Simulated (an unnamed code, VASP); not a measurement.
## ZnS: VASP beside the unnamed code

Wanted: the spread between two codes on one cell, functional and k mesh. The cell is taken from a series of runs on this material, whose earlier steps may have relaxed, scaled, displaced or heated it; both programs get it as it stands.

Calculated with the unnamed code; plane waves, with VASP 6.6.1 beside it; PBE.

**1. Starting point**

Symmetry: I-4m2, No. 119, tetragonal system. Conventional cell: a = 3.965 Å, b = 3.965 Å, c = 5.251 Å, α = 90.00°, β = 90.00°, γ = 90.00°. S has 4 Zn at 2.38 Å nearest. Nearest to Zn lie 4 S at 2.38 Å. Farther neighbours and most contacts between anions are not listed.

**2. VASP: zone-centre phonons, PBE**

Second derivatives magnify differences that forces hide, and they need a tight electronic threshold.

Lines of VASP's logs that name or quote its potential files are left out.

Input file INCAR:

```
SYSTEM = ZnS
PREC = Accurate
ENCUT = 500
EDIFF = 1E-08
NELM = 120
ISMEAR = 0
SIGMA = 0.01
LREAL = .FALSE.
ALGO = Normal
GGA = PE
NBANDS = 15
LORBIT = 11
LWAVE = .FALSE.
LCHARG = .FALSE.
ISIF = 2
IBRION = 8
LEPSILON = .TRUE.
LASPH = .TRUE.
GGA_COMPAT = .FALSE.
EFERMI = MIDGAP
KPAR = 2
```

Input file POSCAR:

```
ZnS
1.0
    0.0000000000      2.8034857843      2.6255802942
    2.8034857843      0.0000000000      2.6255802942
    2.8034857843      2.8034857843      0.0000000000
S Zn
1 1
Direct
    0.0000000000      0.0000000000      0.0000000000
    0.7500000000      0.7500000000      0.7500000000
```

Input file KPOINTS:

```
Automatic mesh
0
Gamma
12 12 12
0 0 0
```

Potentials, in the order of the species: S and Zn (PBE family, release 64).

Launch:

```
$ mpirun -np 2 vasp_std
```

Numbers of over 12 decimals in the logs are rounded to 6 here.

What it wrote:

```text
[banner, memory and clock lines left out]
running    2 mpi-ranks, on    1 nodes
 distrk:  each k-point on    1 cores,    2 groups
 distr:  one band on    1 cores,    1 groups

 POSCAR found type information on POSCAR S Zn
 POSCAR found :  2 types and       2 ions
 LDA part: xc-table for (Slater+PW92), standard interpolation
 POSCAR, INCAR and KPOINTS ok, starting setup
 FFT: planning ... GRIDC
 FFT: planning ... GRID_SOFT
 FFT: planning ... GRID
 WAVECAR not read
 entering main loop
       N       E                     dE             d eps       ncg     rms          rms(c)
DAV:   1     0.795791767250E+02    0.79579E+02   -0.83506E+03  4890   0.135E+03
DAV:   2    -0.197240947622E+01   -0.81552E+02   -0.76487E+02  5499   0.257E+02
DAV:   3    -0.721003477235E+01   -0.52376E+01   -0.52098E+01  6164   0.621E+01
DAV:   4    -0.726464627838E+01   -0.54612E-01   -0.54588E-01  5975   0.674E+00
DAV:   5    -0.726530952008E+01   -0.66324E-03   -0.66322E-03  6220   0.702E-01    0.630E+00
DAV:   6    -0.685292087207E+01    0.41239E+00   -0.79347E-01  7547   0.312E+01    0.496E+00
DAV:   7    -0.683485900868E+01    0.18062E-01   -0.25437E-01  5667   0.462E+00    0.258E+00
DAV:   8    -0.683416485424E+01    0.69415E-03   -0.50934E-03  5873   0.723E-01    0.685E-01
DAV:   9    -0.683446950033E+01   -0.30465E-03   -0.11588E-03  5856   0.287E-01    0.104E-01
DAV:  10    -0.683463664183E+01   -0.16714E-03   -0.17391E-04  5744   0.159E-01    0.556E-02
DAV:  11    -0.683463728790E+01   -0.64606E-06   -0.38687E-05  6325   0.109E-01    0.541E-03
DAV:  12    -0.683463841117E+01   -0.11233E-05   -0.33387E-06  5953   0.224E-02    0.418E-03
DAV:  13    -0.683463853376E+01   -0.12259E-06   -0.65595E-07  5639   0.104E-02    0.149E-03
DAV:  14    -0.683463850092E+01    0.32836E-07   -0.91834E-08  6388   0.256E-03    0.699E-04
DAV:  15    -0.683463852587E+01   -0.24951E-07   -0.60044E-09  4111   0.117E-03    0.156E-04
DAV:  16    -0.683463852981E+01   -0.39367E-08   -0.10912E-09  2970   0.276E-04
   1 F= -.68346385E+01 E0= -.68346385E+01  d E =0.000000E+00
 Linear response reoptimize wavefunctions to high precision
DAV:   1    -0.683463853005E+01   -0.24693E-09   -0.24566E-10  3432   0.316E-04
DAV:   2    -0.683463853004E+01    0.15007E-10   -0.24665E-11  2746   0.407E-05
 Linear response G [H, r] |phi>, progress :
  Direction:   1
       N       E                     dE             d eps       ncg     rms
RMM:   1    -0.473458884079E+02   -0.47346E+02    0.14142E+02  8293   0.694E+01
RMM:   2    -0.490596669791E+02   -0.17138E+01   -0.92932E+00  8560   0.241E+01
RMM:   3    -0.492627599345E+02   -0.20309E+00   -0.61756E-01  9211   0.560E+00
RMM:   4    -0.492645174216E+02   -0.17575E-02   -0.36125E-02  9344   0.111E+00
RMM:   5    -0.492630596966E+02    0.14577E-02   -0.75587E-04  9602   0.258E-01
RMM:   6    -0.492631705213E+02   -0.11082E-03   -0.19642E-04  9609   0.665E-02
RMM:   7    -0.492631690708E+02    0.14505E-05   -0.64742E-05  9750   0.190E-02
RMM:   8    -0.492631647707E+02    0.43001E-05    0.12468E-06  9836   0.600E-03
RMM:   9    -0.492631662681E+02   -0.14974E-05   -0.85819E-06  9231   0.205E-03
RMM:  10    -0.492631646688E+02    0.15993E-05    0.20079E-05  7286   0.899E-04
RMM:  11    -0.492631650325E+02   -0.36371E-06   -0.46392E-05  6369   0.475E-04
RMM:  12    -0.492631646480E+02    0.38447E-06    0.62771E-05  5559   0.355E-04
RMM:  13    -0.492631647713E+02   -0.12324E-06   -0.27973E-05  5124   0.302E-04
RMM:  14    -0.492631646556E+02    0.11568E-06    0.80780E-05  4643   0.289E-04
RMM:  15    -0.492631646901E+02   -0.34537E-07   -0.27241E-05  4245   0.283E-04
RMM:  16    -0.492631647535E+02   -0.63374E-07    0.75604E-05  3938   0.282E-04
 Linear response G [H, r] |phi>, progress :
  Direction:   2
       N       E                     dE             d eps       ncg     rms
RMM:   1    -0.449051406920E+02   -0.44905E+02    0.15766E+02  8243   0.699E+01
RMM:   2    -0.471949561850E+02   -0.22898E+01   -0.83296E+00  8523   0.233E+01
RMM:   3    -0.473882924859E+02   -0.19334E+00   -0.57211E-01  9144   0.531E+00
RMM:   4    -0.473883280175E+02   -0.35532E-04   -0.30890E-02  9370   0.109E+00
RMM:   5    -0.473873297297E+02    0.99829E-03   -0.14711E-03  9576   0.264E-01
RMM:   6    -0.473874154801E+02   -0.85750E-04   -0.18178E-04  9603   0.700E-02
RMM:   7    -0.473874167143E+02   -0.12343E-05   -0.68190E-05  9730   0.198E-02
RMM:   8    -0.473874122768E+02    0.44375E-05   -0.46922E-06  9816   0.619E-03
RMM:   9    -0.473874132602E+02   -0.98333E-06   -0.97355E-05  9118   0.204E-03
RMM:  10    -0.473874117925E+02    0.14677E-05   -0.84648E-05  7163   0.842E-04
RMM:  11    -0.473874116813E+02    0.11123E-06   -0.74263E-05  6302   0.427E-04
RMM:  12    -0.473874121235E+02   -0.44224E-06   -0.97404E-05  5604   0.307E-04
RMM:  13    -0.473874114493E+02    0.67425E-06   -0.75502E-05  5188   0.266E-04
RMM:  14    -0.473874121775E+02   -0.72821E-06   -0.80764E-05  4720   0.246E-04
[...]
RMM:   4    -0.607906346896E+00   -0.16970E-01   -0.20527E-02 25740   0.763E-01    0.225E-01
RMM:   5    -0.624546882133E+00   -0.16641E-01   -0.13688E-03 24909   0.228E-01    0.549E-02
RMM:   6    -0.624878331667E+00   -0.33145E-03   -0.18936E-04 26268   0.746E-02    0.276E-02
RMM:   7    -0.626263721899E+00   -0.13854E-02   -0.44508E-05 25149   0.335E-02    0.334E-03
[...]
RMM:   8    -0.598599768183E+00   -0.91285E-04   -0.12476E-06 15532   0.659E-03    0.163E-03
RMM:   9    -0.598597466312E+00    0.23019E-05   -0.26973E-07 15328   0.223E-03    0.564E-04
RMM:  10    -0.598605347847E+00   -0.78815E-05   -0.40169E-08 15830   0.461E-04    0.246E-04
RMM:  11    -0.598601617316E+00    0.37305E-05   -0.86927E-09 14336   0.344E-04    0.119E-05
RMM:  12    -0.598601123809E+00    0.49351E-06    0.71394E-08 10974   0.770E-05    0.132E-05
RMM:  13    -0.598601270450E+00   -0.14664E-06   -0.13403E-10  7095   0.391E-05    0.268E-06
 change of polarisation eV/A/(eV/A) component  3 :     0.340     0.024     1.101
 dielectric tensor                  component  3 :     1.489     0.104     5.827
 Linear response DOF=           4
 Linear response progress:
  Degree of freedom:   1/  4
       N       E                     dE             d eps       ncg     rms          rms(c)
RMM:   1    -0.107349700594E+00   -0.10735E+00    0.49182E-02 36088   0.216E+00
RMM:   2    -0.104987507902E+00    0.23622E-02   -0.46351E-03 22826   0.612E-01    0.159E-01
RMM:   3    -0.105435851400E+00   -0.44834E-03   -0.28004E-04 24700   0.132E-01    0.781E-02
RMM:   4    -0.105929789195E+00   -0.49394E-03   -0.54224E-05 25259   0.507E-02    0.159E-02
RMM:   5    -0.105975419482E+00   -0.45630E-04   -0.37697E-06 26113   0.141E-02    0.947E-03
RMM:   6    -0.105962552311E+00    0.12867E-04   -0.33973E-07 25583   0.395E-03    0.506E-03
RMM:   7    -0.105966842014E+00   -0.42897E-05   -0.13915E-07 24590   0.159E-03    0.321E-04
RMM:   8    -0.105966206766E+00    0.63525E-06    0.55780E-09 26534   0.372E-04    0.774E-05
RMM:   9    -0.105965500965E+00    0.70580E-06   -0.58124E-11 25072   0.165E-04    0.641E-05
RMM:  10    -0.105965830745E+00   -0.32978E-06   -0.16119E-09 26623   0.532E-05    0.139E-05
RMM:  11    -0.105965910949E+00   -0.80205E-07   -0.76748E-10 26468   0.214E-05    0.103E-05
RMM:  12    -0.105965900097E+00    0.10852E-07    0.34924E-09 24571   0.517E-06    0.689E-07
RMM:  13    -0.105965900685E+00   -0.58833E-09   -0.97253E-10 18063   0.173E-06    0.758E-07
 first order change of Fermi-energy   0.12205E-03
 force on displaced ion       1 direction 1 :  -4.949   0.000   0.000
 Born effective charge ion    1 direction 1 :  -2.133   0.000   0.000
 Linear response progress:
  Degree of freedom:   2/  4
       N       E                     dE             d eps       ncg     rms          rms(c)
RMM:   1    -0.106811971062E+00   -0.10681E+00    0.45321E-02 20861   0.213E+00
RMM:   2    -0.104686403469E+00    0.21256E-02   -0.44949E-03 13616   0.597E-01    0.147E-01
RMM:   3    -0.105093326964E+00   -0.40692E-03   -0.24726E-04 14463   0.125E-01    0.740E-02
RMM:   4    -0.105560460873E+00   -0.46713E-03   -0.41427E-05 14643   0.463E-02    0.147E-02
RMM:   5    -0.105609984775E+00   -0.49524E-04   -0.27472E-06 15259   0.123E-02    0.906E-03
RMM:   6    -0.105597462144E+00    0.12523E-04   -0.29419E-07 14869   0.352E-03    0.440E-03
RMM:   7    -0.105600792686E+00   -0.33305E-05   -0.82685E-08 14240   0.138E-03    0.324E-04
RMM:   8    -0.105600554744E+00    0.23794E-06    0.12265E-09 15431   0.343E-04    0.657E-05
RMM:   9    -0.105600010037E+00    0.54471E-06    0.79242E-10 14546   0.143E-04    0.474E-05
RMM:  10    -0.105600274544E+00   -0.26451E-06   -0.89329E-10 15447   0.416E-05    0.126E-05
RMM:  11    -0.105600353324E+00   -0.78781E-07   -0.36198E-10 15404   0.174E-05    0.788E-06
RMM:  12    -0.105600347304E+00    0.60199E-08    0.40534E-09 13891   0.417E-06    0.841E-07
 first order change of Fermi-energy   0.90399E-03
 force on displaced ion       1 direction 3 :   0.000   0.000  -4.784
 Born effective charge ion    1 direction 3 :   0.000   0.000  -1.955
 Linear response progress:
  Degree of freedom:   3/  4
       N       E                     dE             d eps       ncg     rms          rms(c)
RMM:   1    -0.211728640864E+00   -0.21173E+00   -0.14099E-02 20112   0.202E+00
RMM:   2    -0.209999348341E+00    0.17293E-02   -0.26997E-03 22882   0.399E-01    0.108E-01
RMM:   3    -0.209687957815E+00    0.31139E-03   -0.52489E-05 27077   0.603E-02    0.637E-02
RMM:   4    -0.209250172351E+00    0.43779E-03   -0.13422E-05 26409   0.289E-02    0.313E-03
RMM:   5    -0.209231422750E+00    0.18750E-04   -0.31355E-07 28029   0.407E-03    0.166E-03
RMM:   6    -0.209231103059E+00    0.31969E-06   -0.13279E-07 27035   0.230E-03    0.375E-04
RMM:   7    -0.209231171575E+00   -0.68516E-07   -0.92352E-09 28388   0.507E-04    0.109E-04
RMM:   8    -0.209230923199E+00    0.24838E-06   -0.32698E-09 27748   0.235E-04    0.483E-05
RMM:   9    -0.209230828090E+00    0.95110E-07    0.85951E-10 28228   0.783E-05    0.485E-06
RMM:  10    -0.209230869420E+00   -0.41331E-07    0.73942E-11 28865   0.156E-05    0.345E-06
RMM:  11    -0.209230883936E+00   -0.14516E-07    0.93490E-11 27471   0.878E-06    0.645E-07
RMM:  12    -0.209230885805E+00   -0.18690E-08   -0.31016E-10 24166   0.205E-06    0.284E-07
 first order change of Fermi-energy  -0.29365E-04
 force on displaced ion       2 direction 1 :  -4.888  -0.000   0.000
 Born effective charge ion    2 direction 1 :   2.132   0.000   0.000
 Linear response progress:
  Degree of freedom:   4/  4
       N       E                     dE             d eps       ncg     rms          rms(c)
RMM:   1    -0.211238822687E+00   -0.21124E+00   -0.11880E-02 11838   0.202E+00
RMM:   2    -0.209706622040E+00    0.15322E-02   -0.24204E-03 13409   0.379E-01    0.101E-01
RMM:   3    -0.209387177736E+00    0.31944E-03   -0.45681E-05 15742   0.562E-02    0.600E-02
RMM:   4    -0.208927637524E+00    0.45954E-03   -0.14098E-05 15365   0.299E-02    0.259E-03
RMM:   5    -0.208916072407E+00    0.11565E-04   -0.27319E-07 16394   0.396E-03    0.166E-03
RMM:   6    -0.208915341381E+00    0.73103E-06   -0.19005E-07 15504   0.272E-03    0.309E-04
RMM:   7    -0.208915418697E+00   -0.77315E-07    0.10056E-09 16638   0.323E-04    0.150E-04
RMM:   8    -0.208914987626E+00    0.43107E-06   -0.15554E-09 15597   0.285E-04    0.202E-05
RMM:   9    -0.208915029237E+00   -0.41610E-07    0.16404E-10 16973   0.446E-05    0.871E-06
RMM:  10    -0.208915106122E+00   -0.76886E-07    0.25113E-10 16274   0.228E-05    0.208E-06
RMM:  11    -0.208915105117E+00    0.10049E-08    0.50579E-11 16219   0.440E-06    0.903E-07
 first order change of Fermi-energy  -0.14672E-03
 force on displaced ion       2 direction 3 :   0.000   0.000  -4.774
 Born effective charge ion    2 direction 3 :   0.000   0.000   1.954
 Born effective charges drift removed
 Linear response finished
```

Hardware: 2 MPI ranks of Intel Xeon Platinum 8259CL at 2.50GHz (Skylake/Cascade Lake), shared host.

Parts of OUTCAR (step 2):

```text
ion  position               nearest neighbor table
   1  0.000  0.000  0.000-   2 2.38   2 2.38   2 2.38   2 2.38
   2  0.750  0.750  0.750-   1 2.38   1 2.38   1 2.38   1 2.38

  LATTYP: Found a body centered tetragonal cell.
 ALAT       =     3.9647276181
 C/A-ratio  =     1.3244694451

 Subroutine GETGRP returns: Found  8 space group operations
 (whereof  8 operations were pure point group operations)

The static configuration has the point symmetry D_2d.

 Found    163 irreducible k-points:

   k-points           NKPTS =    163   k-points in BZ     NKDIM =    163   number of bands    NBANDS=     15

   dimension x,y,z NGX =    28 NGY =   28 NGZ =   30
   dimension x,y,z NGXF=    56 NGYF=   56 NGZF=   60

   ENCUT  =  500.0 eV  36.75 Ry    6.06 a.u.   7.00  7.00  7.23*2*pi/ulx,y,z

   NELECT =      18.0000    total number of electrons

 k-points in reciprocal lattice and weights: Automatic mesh
   0.00000000  0.00000000  0.00000000       0.001
   0.08333333  0.00000000  0.00000000       0.005
   0.16666667  0.00000000  0.00000000       0.005
   0.25000000  0.00000000  0.00000000       0.005
   0.33333333  0.00000000  0.00000000       0.005
   0.41666667  0.00000000  0.00000000       0.005
   0.50000000  0.00000000  0.00000000       0.002
   0.08333333  0.08333333  0.00000000       0.001
   0.16666667  0.08333333  0.00000000       0.005
[...]
-0.33333333  0.16666667  0.50000000       0.002
  -0.25000000  0.25000000  0.50000000       0.001

 average (electrostatic) potential at core
       1 -88.8845       2 -36.5695

  Total       -0.5931038     -0.5931038      0.0300983      0.0000000      0.0000000      0.0000000
  in kB      -23.0244487    -23.0244487      1.1684228      0.0000000      0.0000000      0.0000000
  external PRESSURE =     -14.9601582 kB  Pullay stress =       0.0000000 kB

  energy-cutoff  :      500.00
  volume of cell :       41.27
      direct lattice vectors                 reciprocal lattice vectors
     0.000000000  2.803485784  2.625580294    -0.178349397  0.178349397  0.190434092
     2.803485784  0.000000000  2.625580294     0.178349397 -0.178349397  0.190434092
     2.803485784  2.803485784  0.000000000     0.178349397  0.178349397 -0.190434092

 POSITION                                       TOTAL-FORCE (eV/Angst)
 -----------------------------------------------------------------------------------
      0.00000      0.00000      0.00000         0.000000      0.000000     -0.000000
      4.20523      4.20523      3.93837        -0.000000     -0.000000      0.000000
 -----------------------------------------------------------------------------------
    total drift:                               -0.000005     -0.000005     -0.000019

 MACROSCOPIC STATIC DIELECTRIC TENSOR (including local field effects in DFT)
 ------------------------------------------------------
           6.066563     0.000000     0.000000
           0.000000     6.066563    -0.000000
          -0.000000    -0.000000     5.826827
 ------------------------------------------------------

 PIEZOELECTRIC TENSOR (including local field effects)  for field in x, y, z        (C/m^2)
          XX          YY          ZZ          XY          YZ          ZX
  --------------------------------------------------------------------------------
  x     0.00000    -0.00000     0.00000     0.00000    -0.67189     0.00000
  y     0.00000     0.00000     0.00000     0.00000     0.00000    -0.67189
  z     0.00000     0.00000     0.00000    -0.73567     0.00000     0.00000

 BORN EFFECTIVE CHARGES (including local field effects) (in |e|, cummulative output)
 ---------------------------------------------------------------------------------
 ion    1
    1    -2.13216     0.00000     0.00000
    2     0.00000    -2.13216     0.00000
    3     0.00000     0.00000    -1.95467
 ion    2
    1     2.13216     0.00000     0.00000
    2     0.00000     2.13216     0.00000
    3     0.00000     0.00000     1.95467

 Eigenvectors and eigenvalues of the dynamical matrix
 ----------------------------------------------------

   1 f  =    7.482380 THz    47.013182 2PiTHz  249.585339 cm-1    30.944624 meV
             X         Y         Z           dx          dy          dz
      0.000000  0.000000  0.000000     0.679738    0.460047    0.000000
      4.205229  4.205229  3.938370    -0.473075   -0.320177   -0.000000

   2 f  =    7.482380 THz    47.013182 2PiTHz  249.585339 cm-1    30.944624 meV
             X         Y         Z           dx          dy          dz
      0.000000  0.000000  0.000000    -0.460047    0.679738    0.000000
      4.205229  4.205229  3.938370     0.320177   -0.473075   -0.000000

   3 f  =    7.369536 THz    46.304161 2PiTHz  245.821267 cm-1    30.477939 meV
             X         Y         Z           dx          dy          dz
      0.000000  0.000000  0.000000     0.000000   -0.000000    0.819417
      4.205229  4.205229  3.938370    -0.000000    0.000000   -0.573198

   4 f/i=    0.003723 THz     0.023393 2PiTHz    0.124188 cm-1     0.015397 meV
             X         Y         Z           dx          dy          dz
      0.000000  0.000000  0.000000    -0.000000    0.000000   -0.573198
      4.205229  4.205229  3.938370    -0.000000    0.000000   -0.819417

   5 f/i=    0.021662 THz     0.136103 2PiTHz    0.722551 cm-1     0.089585 meV
             X         Y         Z           dx          dy          dz
      0.000000  0.000000  0.000000    -0.571016    0.015920    0.000000
      4.205229  4.205229  3.938370    -0.820466    0.022874    0.000000

   6 f/i=    0.021662 THz     0.136103 2PiTHz    0.722551 cm-1     0.089585 meV
             X         Y         Z           dx          dy          dz
      0.000000  0.000000  0.000000     0.015920    0.571016    0.000000
      4.205229  4.205229  3.938370     0.022874    0.820466    0.000000

 MACROSCOPIC STATIC DIELECTRIC TENSOR IONIC CONTRIBUTION
 ------------------------------------------------------
           4.052667    -0.000000     0.000000
          -0.000000     4.052667    -0.000000
           0.000000    -0.000000     3.505047
 ------------------------------------------------------

 ELASTIC MODULI CONTR FROM IONIC RELAXATION (kBar)
 Direction    XX          YY          ZZ          XY          YZ          ZX
 --------------------------------------------------------------------------------
 XX           0.0000      0.0000      0.0000      0.0000      0.0000      0.0000
 YY           0.0000      0.0000      0.0000      0.0000      0.0000      0.0000
 ZZ           0.0000      0.0000      0.0000      0.0000      0.0000      0.0000
 XY           0.0000      0.0000      0.0000   -113.4845      0.0000      0.0000
 YZ           0.0000      0.0000      0.0000      0.0000   -136.8555      0.0000
 ZX           0.0000      0.0000      0.0000      0.0000      0.0000   -122.4724
 --------------------------------------------------------------------------------

 PIEZOELECTRIC TENSOR IONIC CONTR  for field in x, y, z        (C/m^2)
          XX          YY          ZZ          XY          YZ          ZX
  --------------------------------------------------------------------------------
  x     0.00000     0.00000     0.00000    -0.00000     0.70077    -0.00000
  y     0.00000     0.00000     0.00000    -0.00000    -0.00000     0.66292
  z     0.00000     0.00000     0.00000     0.59345     0.00000    -0.00000
```

The gap is read on the k-mesh alone, so it is an upper bound where the band edges lie off the mesh. Energies printed during the response cycles are not total energies of the cell. The dielectric response converges more slowly with the mesh than energies do, so tensor and charges may still move on a finer one.

[end of part 1 of 2]

[Lines on the potential files, build, host, timing and source positions are cut from VASP's logs without a mark.]

[Logs are printed without paths, hosts, clocks, repeated set-up lines and the standing remarks that a program may print on its own settings, such as how far it seeks lower states.]

[Hosts, paths, dates, database ids (printed as entryN), source tags and the programs' standing remarks are cut or masked in the printed files.]

[VASP runs that did not converge can be left out without a line of their own.]
